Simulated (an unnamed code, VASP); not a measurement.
# Cross-check of BiN between VASP and the unnamed code

One calculation is typed for both programs; each brings its own data sets and cutoff. How far apart do they land? The cell is invented: As first built, before any earlier steps moved the atoms: it takes the GaN structure with some of its atoms replaced by other elements, volume scaled by an estimate. It may not be a known or stable phase. The cell comes out of the VASP series on this material, whose earlier steps may have relaxed, scaled or displaced it; both programs get it as it stands.

Calculated with the unnamed code; plane waves, with VASP 6.6.1 beside it; band structure at HSE06.

**1. Set-up**

Symmetry: F-43m, No. 216, cubic system. Conventional cell: a = 5.448 Å, b = 5.448 Å, c = 5.448 Å, α = 90.00°, β = 90.00°, γ = 90.00°. Nearest to Bi lie 4 N at 2.36 Å. Nearest to N lie 4 Bi at 2.36 Å. As first built, before any earlier steps moved the atoms: sites of the GaN structure (space group 216) filled with other elements, volume scaled by an estimate. Farther neighbours and most contacts between anions are not listed.

Coordinates:

```cif
data_structure
_symmetry_space_group_name_H-M 'F-43m'
_symmetry_Int_Tables_number 216
_cell_length_a 5.4475
_cell_length_b 5.4475
_cell_length_c 5.4475
_cell_angle_alpha 90.000
_cell_angle_beta 90.000
_cell_angle_gamma 90.000
_cell_volume 161.66
loop_
_atom_site_label
_atom_site_type_symbol
_atom_site_symmetry_multiplicity
_atom_site_Wyckoff_symbol
_atom_site_fract_x
_atom_site_fract_y
_atom_site_fract_z
_atom_site_occupancy
Bi1 Bi 4 a 0.00000 0.00000 0.00000 1
N1 N 4 d 0.25000 0.25000 0.75000 1
```

**2. VASP: band structure, HSE06**

The same path points are solved in both programs, so levels can be compared one by one.

Lines of VASP's logs that name or quote its potential files are left out.

Input file INCAR:

```
SYSTEM = BiN
PREC = Accurate
ENCUT = 520
EDIFF = 1E-06
NELM = 100
ISMEAR = 0
SIGMA = 0.05
LREAL = .FALSE.
ALGO = Normal
LHFCALC = .TRUE.
AEXX = 0.25
GGA = PE
HFSCREEN = 0.2
LASPH = .TRUE.
NBANDS = 16
PRECFOCK = Fast
LORBIT = 11
LWAVE = .FALSE.
LCHARG = .FALSE.
```

Input file POSCAR:

```
BiN
1.0
    0.0000000000      2.7237523278      2.7237523278
    2.7237523278      0.0000000000      2.7237523278
    2.7237523278      2.7237523278      0.0000000000
Bi N
1 1
Direct
    0.0000000000      0.0000000000      0.0000000000
    0.2500000000      0.2500000000      0.2500000000
```

Input file KPOINTS:

```
Automatic mesh
0
Gamma
4 4 4
0 0 0
```

Input file KPOINTS_OPT:

```
Line mode
6
Line-mode
Reciprocal
  0.00000000   0.00000000   0.00000000 GAMMA
  0.50000000   0.00000000   0.50000000 X

  0.50000000   0.00000000   0.50000000 X
  0.50000000   0.25000000   0.75000000 W

  0.50000000   0.25000000   0.75000000 W
  0.37500000   0.37500000   0.75000000 K

  0.37500000   0.37500000   0.75000000 K
  0.00000000   0.00000000   0.00000000 GAMMA

  0.00000000   0.00000000   0.00000000 GAMMA
  0.50000000   0.50000000   0.50000000 L

  0.50000000   0.50000000   0.50000000 L
  0.62500000   0.25000000   0.62500000 U

  0.62500000   0.25000000   0.62500000 U
  0.50000000   0.25000000   0.75000000 W

  0.50000000   0.25000000   0.75000000 W
  0.50000000   0.50000000   0.50000000 L

  0.50000000   0.50000000   0.50000000 L
  0.37500000   0.37500000   0.75000000 K

  0.62500000   0.25000000   0.62500000 U
  0.50000000   0.00000000   0.50000000 X
```

Potentials, in the order of the species: Bi_d and N (LDA family, release 64).

Command:

```
$ mpirun -np 1 vasp_std
```

Numbers of over 12 decimals in the logs are rounded to 6 here.

Output:

```text
[banner, memory and clock lines left out]
running    1 mpi-ranks, on    1 nodes
 distrk:  each k-point on    1 cores,    1 groups
 distr:  one band on    1 cores,    1 groups

 POSCAR found type information on POSCAR BiN
 POSCAR found :  2 types and       2 ions
|                                                                             |
|               ----> ADVICE to this user running VASP <----                  |
|                                                                             |
|     You enforced a specific xc type in the INCAR file but a different       |
|     [... a line on the potential file left out ...]
|     I HOPE YOU KNOW WHAT YOU ARE DOING!                                     |
|                                                                             |

 LDA part: xc-table for (Slater+PW92), standard interpolation
 found WAVECAR, reading the header
 POSCAR, INCAR and KPOINTS ok, starting setup
 FFT: planning ... GRIDC
 FFT: planning ... GRID_SOFT
 FFT: planning ... GRID
 reading WAVECAR
 the WAVECAR file was read successfully
 initial charge from wavefunction
 entering main loop
       N       E                     dE             d eps       ncg     rms          rms(c)
DAV:   1    -0.128380904236E+02   -0.12838E+02   -0.49575E-01   312   0.685E+00    0.475E-01
DAV:   2    -0.128440824337E+02   -0.59920E-02   -0.27091E-02   288   0.103E+00    0.314E-01
DAV:   3    -0.128431303140E+02    0.95212E-03   -0.19805E-03   392   0.273E-01    0.192E-01
DAV:   4    -0.128428911965E+02    0.23912E-03   -0.30010E-04   320   0.131E-01    0.111E-01
DAV:   5    -0.128428057733E+02    0.85423E-04   -0.13048E-04   280   0.850E-02    0.592E-02
DAV:   6    -0.128427876704E+02    0.18103E-04   -0.27899E-05   312   0.375E-02    0.342E-02
DAV:   7    -0.128427837464E+02    0.39241E-05   -0.10321E-05   352   0.217E-02    0.209E-02
DAV:   8    -0.128427844033E+02   -0.65696E-06   -0.32777E-06   288   0.127E-02
   1 F= -.12842784E+02 E0= -.12841462E+02  d E =-.264464E-02
 Start KPOINTS_OPT (optional k-point list driver)
k-point batch [1-8\60]
       N       E                     dE             ncg
DAV:   1    -0.360790426475E+02   -0.42259E+04      256
DAV:   2    -0.141107374599E+04   -0.13750E+04      280
DAV:   3    -0.151892371046E+04   -0.10785E+03      296
DAV:   4    -0.152224345904E+04   -0.33197E+01      360
DAV:   5    -0.152232624562E+04   -0.82787E-01      368
DAV:   6    -0.152232976948E+04   -0.35239E-02      416
DAV:   7    -0.152232982541E+04   -0.55932E-04      384
DAV:   8    -0.152232982602E+04   -0.61117E-06      304
[...]
k-point batch [57-60\60]
       N       E                     dE             ncg
DAV:   1     0.306301534124E+04   -0.30619E+04      128
DAV:   2     0.237405044595E+04   -0.68896E+03      144
DAV:   3     0.232329662606E+04   -0.50754E+02      152
DAV:   4     0.232180262220E+04   -0.14940E+01      168
DAV:   5     0.232175640570E+04   -0.46217E-01      216
DAV:   6     0.232175536032E+04   -0.10454E-02      200
DAV:   7     0.232175534729E+04   -0.13036E-04      216
DAV:   8     0.232175534718E+04   -0.11174E-06      160
```

Hardware: 1 MPI rank of Intel Xeon 6975P-C (Granite Rapids), shared host.

OUTCAR, selected parts (step 2):

```text
ion  position               nearest neighbor table
   1  0.000  0.000  0.000-   2 2.36   2 2.36   2 2.36   2 2.36
   2  0.250  0.250  0.250-   1 2.36   1 2.36   1 2.36   1 2.36

  LATTYP: Found a face centered cubic cell.
 ALAT       =     5.4475046556

 Subroutine GETGRP returns: Found 24 space group operations
 (whereof 24 operations were pure point group operations)

The static configuration has the point symmetry T_d .

 Found      8 irreducible k-points:

   k-points           NKPTS =      8   k-points in BZ     NKDIM =     64   number of bands    NBANDS=     16

   dimension x,y,z NGX =    30 NGY =   30 NGZ =   30
   dimension x,y,z NGXF=    60 NGYF=   60 NGZF=   60

   ENCUT  =  520.0 eV  38.22 Ry    6.18 a.u.   7.16  7.16  7.16*2*pi/ulx,y,z

   NELECT =      20.0000    total number of electrons

 k-points in reciprocal lattice and weights: Automatic mesh
   0.00000000  0.00000000  0.00000000       0.016
   0.25000000  0.00000000  0.00000000       0.125
   0.50000000  0.00000000  0.00000000       0.062
   0.25000000  0.25000000  0.00000000       0.094
   0.50000000  0.25000000  0.00000000       0.375
  -0.25000000  0.25000000  0.00000000       0.188
   0.50000000  0.50000000  0.00000000       0.047
  -0.25000000  0.50000000  0.25000000       0.094

  exchange ACFDT corr.  =         0.00000000  see jH, gK, PRB 81, 115126

 average (electrostatic) potential at core
       1 -98.4689       2 -56.7610

 E-fermi :   7.2182

 k-point     1 :       0.0000    0.0000    0.0000
  band No.  band energies     occupation
    ...
      6     -11.4198      2.00000
      7      -1.0246      2.00000
      8       4.1000      2.00000
      9       4.1000      2.00000
     10       4.1000      2.00000
     11      10.4753      0.00000
     12      10.4753      0.00000
     13      10.4753      0.00000
     14      13.9194      0.00000
     15      18.5835      0.00000
    ...

 k-point     2 :       0.2500    0.0000    0.0000
  band No.  band energies     occupation
    ...
      6     -10.7055      2.00000
      7      -2.6805      2.00000
      8       3.5824      2.00000
      9       3.5824      2.00000
     10       3.9356      2.00000
     11       9.5401      0.00000
     12      11.0445      0.00000
     13      11.0445      0.00000
     14      15.5163      0.00000
     15      17.6407      0.00000
    ...

 k-point     3 :       0.5000    0.0000    0.0000
  band No.  band energies     occupation
    ...
      6      -9.6412      2.00000
      7      -4.5858      2.00000
      8       3.1557      2.00000
      9       3.1557      2.00000
     10       3.4521      2.00000
     11      10.4035      0.00000
     12      11.2502      0.00000
     13      11.2502      0.00000
     14      15.0634      0.00000
     15      18.7263      0.00000
    ...

  energy-cutoff  :      520.00
  volume of cell :       40.41
      direct lattice vectors                 reciprocal lattice vectors
     0.000000000  2.723752328  2.723752328    -0.183570288  0.183570288  0.183570288
     2.723752328  0.000000000  2.723752328     0.183570288 -0.183570288  0.183570288
     2.723752328  2.723752328  0.000000000     0.183570288  0.183570288 -0.183570288

 POSITION                                       TOTAL-FORCE (eV/Angst)
 -----------------------------------------------------------------------------------
      0.00000      0.00000      0.00000        -0.000000     -0.000000     -0.000000
      1.36188      1.36188      1.36188         0.000000      0.000000      0.000000
 -----------------------------------------------------------------------------------
    total drift:                               -0.000020      0.000013     -0.000001

  FREE ENERGIE OF THE ION-ELECTRON SYSTEM (eV)
  ---------------------------------------------------
  free  energy   TOTEN  =       -12.8427844033 eV

  energy  without entropy=      -12.8401397647  energy(sigma->0) =      -12.84146208

 total charge
# of ion       s       p       d       tot
------------------------------------------
    1        1.655   1.078   9.985  12.718
    2        1.337   2.224   0.000   3.561
--------------------------------------------------
tot          2.992   3.302   9.985  16.280

[... 3 further parts left out ...]
```

The k-mesh is coarse for exact exchange; levels may shift by about 0.1 eV on a finer one. The k-mesh is coarse for a metal. Spin-orbit coupling is off here; with elements this heavy it splits and shifts levels by tenths of an eV or more. The PAW data sets were made with LDA, a small mismatch for this functional.

[end of part 1 of 2]

[Lines on the potential files, build, host, timing and source positions are cut from VASP's logs without a mark.]

[Logs are printed without paths, hosts, clocks, repeated set-up lines and the standing remarks that a program may print on its own settings, such as how far it seeks lower states.]

[Hosts, paths, dates, database ids (printed as entryN), source tags and the programs' standing remarks are cut or masked in the printed files.]
